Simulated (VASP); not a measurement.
# YS (Fm-3m) in VASP: further runs, part 2 of 2

VASP 6.6.1. The steps go on from the part before.

### Step 3. Relaxation of cell and atoms, r2SCAN

The input, POSCAR:

```
YS
1.0
    0.0000000000      2.7624960000      2.7624960000
    2.7624960000      0.0000000000      2.7624960000
    2.7624960000      2.7624960000      0.0000000000
Y S
1 1
Direct
    0.5000000000      0.5000000000      0.5000000000
    0.0000000000      0.0000000000      0.0000000000
```

The input, INCAR.step1:

```
SYSTEM = YS
PREC     = Accurate       ! precision mode
ENCUT    = 600            ! plane-wave cutoff, eV
ISMEAR   = -1             ! smearing method
SIGMA    = 0.05           ! smearing width, eV
LREAL    = .FALSE.        ! projectors in reciprocal space
LASPH    = .TRUE.         ! aspherical terms in the spheres
NELM     = 100            ! most SCF steps
GGA      = PE             ! functional
ALGO     = Normal         ! electronic algorithm
EDIFF    = 1E-4           ! SCF threshold, eV
LWAVE    = .TRUE.         ! write WAVECAR
LCHARG   = .FALSE.        ! write CHGCAR
```

The input, INCAR.step2:

```
SYSTEM = YS
PREC     = Accurate       ! precision mode
ENCUT    = 600            ! plane-wave cutoff, eV
EDIFF    = 1E-6           ! SCF threshold, eV
ISMEAR   = -1             ! smearing method
SIGMA    = 0.05           ! smearing width, eV
LREAL    = .FALSE.        ! projectors in reciprocal space
LASPH    = .TRUE.         ! aspherical terms in the spheres
NELM     = 100            ! most SCF steps
ALGO     = Normal         ! electronic algorithm
ISIF     = 3              ! what is computed and relaxed
LWAVE    = .FALSE.        ! write WAVECAR
LCHARG   = .FALSE.        ! write CHGCAR
METAGGA  = R2SCAN         ! meta-GGA
LMIXTAU  = .TRUE.       
IBRION   = 2              ! ionic algorithm
NSW      = 80             ! ionic steps
EDIFFG   = -0.01          ! ionic threshold
ISTART   = 1
```

The input, KPOINTS:

```
Automatic mesh
0
G
  12 12 12
  0 0 0
```

Potentials or basis: VASP PAW PBE potentials, release 64 (Y_sv, S).

Started as:

```bash
cat potpaw_PBE.64/Y_sv/POTCAR potpaw_PBE.64/S/POTCAR > POTCAR
cp INCAR.step1 INCAR
mpirun -np 1 vasp_std > vasp.out
cp INCAR.step2 INCAR
mpirun -np 1 vasp_std > vasp.out
```

OUTCAR:

```text
SYSTEM = YS
   PREC = Accurate
   ENCUT = 600
   EDIFF = 1E-6
   ISMEAR = -1
   LREAL = .FALSE.
   LASPH = .TRUE.
   NELM = 100
   ISIF = 3
   METAGGA = R2SCAN
   IBRION = 2
   NSW = 80
   EDIFFG = -0.01
   ISTART = 1

 ion  position               nearest neighbor table
   1  0.500  0.500  0.500-   2 2.76   2 2.76   2 2.76   2 2.76   2 2.76   2 2.76
   2  0.000  0.000  0.000-   1 2.76   1 2.76   1 2.76   1 2.76   1 2.76   1 2.76

  LATTYP: Found a face centered cubic cell.
 ALAT       =     5.5249920000

  Lattice vectors:

 A1 = (   0.0000000000,   2.7624960000,   2.7624960000)
 A2 = (   2.7624960000,   0.0000000000,   2.7624960000)
 A3 = (   2.7624960000,   2.7624960000,   0.0000000000)

Analysis of symmetry for initial positions (statically):
=====================================================================
 Subroutine PRICEL returns:
 Original cell was already a primitive cell.

 Routine SETGRP: Setting up the symmetry group for a
 face centered cubic supercell.

 Subroutine GETGRP returns: Found 48 space group operations
 (whereof 48 operations were pure point group operations)
 out of a pool of 48 trial point group operations.

The static configuration has the point symmetry O_h .

Analysis of symmetry for dynamics (positions and initial velocities):
=====================================================================
 Subroutine PRICEL returns:
 Original cell was already a primitive cell.

 Routine SETGRP: Setting up the symmetry group for a
 face centered cubic supercell.

 Subroutine GETGRP returns: Found 48 space group operations
 (whereof 48 operations were pure point group operations)
 out of a pool of 48 trial point group operations.

The dynamic configuration has the point symmetry O_h .

 Subroutine INISYM returns: Found 48 space group operations
 (whereof 48 operations are pure point group operations),
 and found     1 'primitive' translations

----------------------------------------------------------------------------------------

                                     Primitive cell

  volume of cell :      42.1633

  direct lattice vectors                    reciprocal lattice vectors
     0.000000000  2.762496000  2.762496000    -0.180995737  0.180995737  0.180995737
     2.762496000  0.000000000  2.762496000     0.180995737 -0.180995737  0.180995737
     2.762496000  2.762496000  0.000000000     0.180995737  0.180995737 -0.180995737

  length of vectors
     3.906759309  3.906759309  3.906759309     0.313493813  0.313493813  0.313493813

  position of ions in fractional coordinates (direct lattice)
     0.500000000  0.500000000  0.500000000
     0.000000000  0.000000000  0.000000000

  ion indices of the primitive-cell ions
   primitive index   ion index
                 1           1
                 2           2

----------------------------------------------------------------------------------------

 KPOINTS: Automatic mesh

Automatic generation of k-mesh.
 Grid dimensions read from file:
 generate k-points for:   12   12   12

 Generating k-lattice:

  Cartesian coordinates                     Fractional coordinates (reciprocal lattice)
    -0.015082978  0.015082978  0.015082978     0.083333333  0.000000000  0.000000000
     0.015082978 -0.015082978  0.015082978     0.000000000  0.083333333  0.000000000
[... 41 lines left out ...]
   number of dos      NEDOS =    301   number of ions     NIONS =      2
   total plane-waves  NPLWV =  32768
   dimension x,y,z NGX =    32 NGY =   32 NGZ =   32
   dimension x,y,z NGXF=    64 NGYF=   64 NGZF=   64
   ions per type =               1   1
   NGX,Y,Z   is equivalent  to a cutoff of  13.62, 13.62, 13.62 a.u.
   NGXF,Y,Z  is equivalent  to a cutoff of  27.23, 27.23, 27.23 a.u.
 SYSTEM =  YS
   PREC   = accura    normal or accurate (medium, high low for compatibility)
   ISTART =      1    job   : 0-new  1-cont  2-samecut
   ICHARG =      0    charge: 1-file 2-atom 10-const
   ISPIN  =      1    spin polarized calculation?
   LNONCOLLINEAR =      F non collinear calculations
   LSORBIT =      F    spin-orbit coupling
   LASPH  =      T    aspherical Exc in radial PAW
   ENCUT  =  600.0 eV  44.10 Ry    6.64 a.u.   7.80  7.80  7.80*2*pi/ulx,y,z
   NELM   =    100;   NELMIN=  2; NELMDL=  0     # of ELM steps
   EDIFF  = 0.1E-05   stopping-criterion for ELM
   LREAL  =      F    real-space projection
   EDIFFG = -.1E-01   stopping-criterion for IOM
   NSW    =     80    number of steps for IOM
   IBRION =      2    ionic relax: 0-MD 1-quasi-New 2-CG
   NFREE  =      1    steps in history (QN), initial steepest desc. (CG)
   ISIF   =      3    stress and relaxation
   ISYM   =      2    0-nonsym 1-usesym 2-fastsym
   POTIM  = 0.5000    time-step for ionic-motion
   TEBEG  =    0.0;   TEEND  =   0.0 temperature during run
   PSTRESS=    0.0 pullay stress
   NELECT =      17.0000    total number of electrons
   NUPDOWN=      -1.0000    fix difference up-down
   EMIN   =  10.00;   EMAX   =-10.00  energy-range for DOS
   EFERMI =   0.00;   METHOD = LEGACY
   ISMEAR =    -1;   SIGMA  =   0.05  broadening in eV -4-tet -1-fermi 0-gaus
   EFERMI_NEDOS =   21; number of points for ismear=-14 and -15
   IALGO  =     38    algorithm
   IMIX   =      4    mixing-type and parameters
     AMIX     =   0.40;   BMIX     =  1.00
     AMIX_MAG =   1.60;   BMIX_MAG =  1.00
  volume/ion in A,a.u.               =      21.08       142.27
  Fermi-wavevector in a.u.,A,eV,Ry     =   1.209427  2.285485 19.901411  1.462712
  Thomas-Fermi vector in A             =   2.345004
   LORBIT       =      0    0 simple, 1 ext, 2 COOP (PROOUT), +10 PAW based schemes
   METAGGA = R2SCAN    functional components
   LHFCALC =     F    Hartree Fock is set to
   AEXX    =    0.0000 exact exchange contribution
   IVDW    =     0    specifies the selected vdW correction
   LEPSILON=     F    determine dielectric tensor
   LRPA    =     F    only Hartree local field effects (RPA)
 conjugate gradient relaxation of ions
 non-spin polarized calculation
  energy-cutoff  :      600.00
  volume of cell :       42.16
 maximum number of plane-waves:      1424
   NGX = 15   NGY = 15   NGZ = 15

 number of electron      16.9999999 magnetization

 Free energy of the ion-electron system (eV)
  ---------------------------------------------------
  ext. energy  EPLUGINS =         0.00000000
  ---------------------------------------------------
  free energy    TOTEN  =       -32.84347464 eV

  energy without entropy =      -32.83792170  energy(sigma->0) =      -32.84069817

 E-fermi :   6.9987     XC(G=0): -10.9609

 val. band max:        6.9436743455   @ k =   0.0833   0.0000   0.0000
 cond. band min:       7.0148546855   @ k =  -0.0833   0.0833   0.0000
 fundamental gap:      0.0711803400
 Fermi energy:         6.9986780319

 k-point     1 :       0.0000    0.0000    0.0000
  band No.  band energies     occupation
      1     -38.2041      2.00000
      2     -17.4819      2.00000
      3     -17.4818      2.00000
      4     -17.4818      2.00000
      5      -9.0561      2.00000
      6       3.0333      2.00000
      7       3.0333      2.00000
      8       3.0334      2.00000
      9       6.8004      1.96280
     10       6.8004      1.96279
     11       6.8004      1.96279
     12       7.6581      0.00000
[... 331 lines left out ...]
 k-point    24 :      -0.4167    0.1667    0.0000
  band No.  band energies     occupation
      1     -38.1739      2.00000
      2     -17.8473      2.00000
      3     -17.5742      2.00000
      4     -17.5237      2.00000
      5      -7.9256      2.00000
      6      -0.1860      2.00000
      7       1.2752      2.00000
      8       1.3441      2.00000
      9       8.4114      0.00000
     10       9.1043      0.00000
     11       9.5337      0.00000
     12      10.9548      0.00000

 [... further k-points ...]

------------------------ aborting loop because EDIFF is reached ----------------------------------------

  FORCE on cell =-STRESS in cart. coord.  units (eV):
  Direction    XX          YY          ZZ          XY          YZ          ZX
  --------------------------------------------------------------------------------------
  -------------------------------------------------------------------------------------
  Total        0.0094944      0.0094944      0.0094944      0.0000000      0.0000000      0.0000000
  in kB        0.3607816      0.3607816      0.3607816      0.0000000      0.0000000      0.0000000
  external PRESSURE =       0.3607816 kB  Pullay stress =       0.0000000 kB

 VOLUME and BASIS-vectors are now :
 -----------------------------------------------------------------------------
  energy-cutoff  :      600.00
  volume of cell :       42.16
      direct lattice vectors                 reciprocal lattice vectors
     0.000000000  2.762496000  2.762496000    -0.180995737  0.180995737  0.180995737
     2.762496000  0.000000000  2.762496000     0.180995737 -0.180995737  0.180995737
     2.762496000  2.762496000  0.000000000     0.180995737  0.180995737 -0.180995737

 POSITION                                       TOTAL-FORCE (eV/Angst)
 -----------------------------------------------------------------------------------
      2.76250      2.76250      2.76250        -0.000000     -0.000000     -0.000000
      0.00000      0.00000      0.00000         0.000000      0.000000      0.000000
 -----------------------------------------------------------------------------------
    total drift:                                0.000000     -0.000000      0.000000

  FREE ENERGIE OF THE ION-ELECTRON SYSTEM (eV)
  ---------------------------------------------------
  free  energy   TOTEN  =       -32.8434746420 eV

  energy  without entropy=      -32.8379216982  energy(sigma->0) =      -32.84069817

 reached required accuracy - stopping structural energy minimisation
```

It took 2 min on 1 thread of Intel Xeon Platinum 8259CL at 2.50GHz (Skylake/Cascade Lake), shared host; peak memory 0.23 GiB.

Results:

```yaml
Free_energy: -32.8435 eV
Pressure_after_relaxing: 0.0 GPa
Band_gap_on_the_k_mesh: zero (an odd number of electrons rules out a gap without spin polarisation)
```

Final structure:
```
Y S
1.0
     0.00000    2.76250    2.76250
     2.76250    0.00000    2.76250
     2.76250    2.76250    0.00000
Y S
1 1
Direct
  0.50000 0.50000 0.50000
  0.00000 0.00000 0.00000
```

Caveat: the relaxation stopped at its first step, so nothing moved; the PAW data sets were made with another functional, which shifts forces and pressure a little.
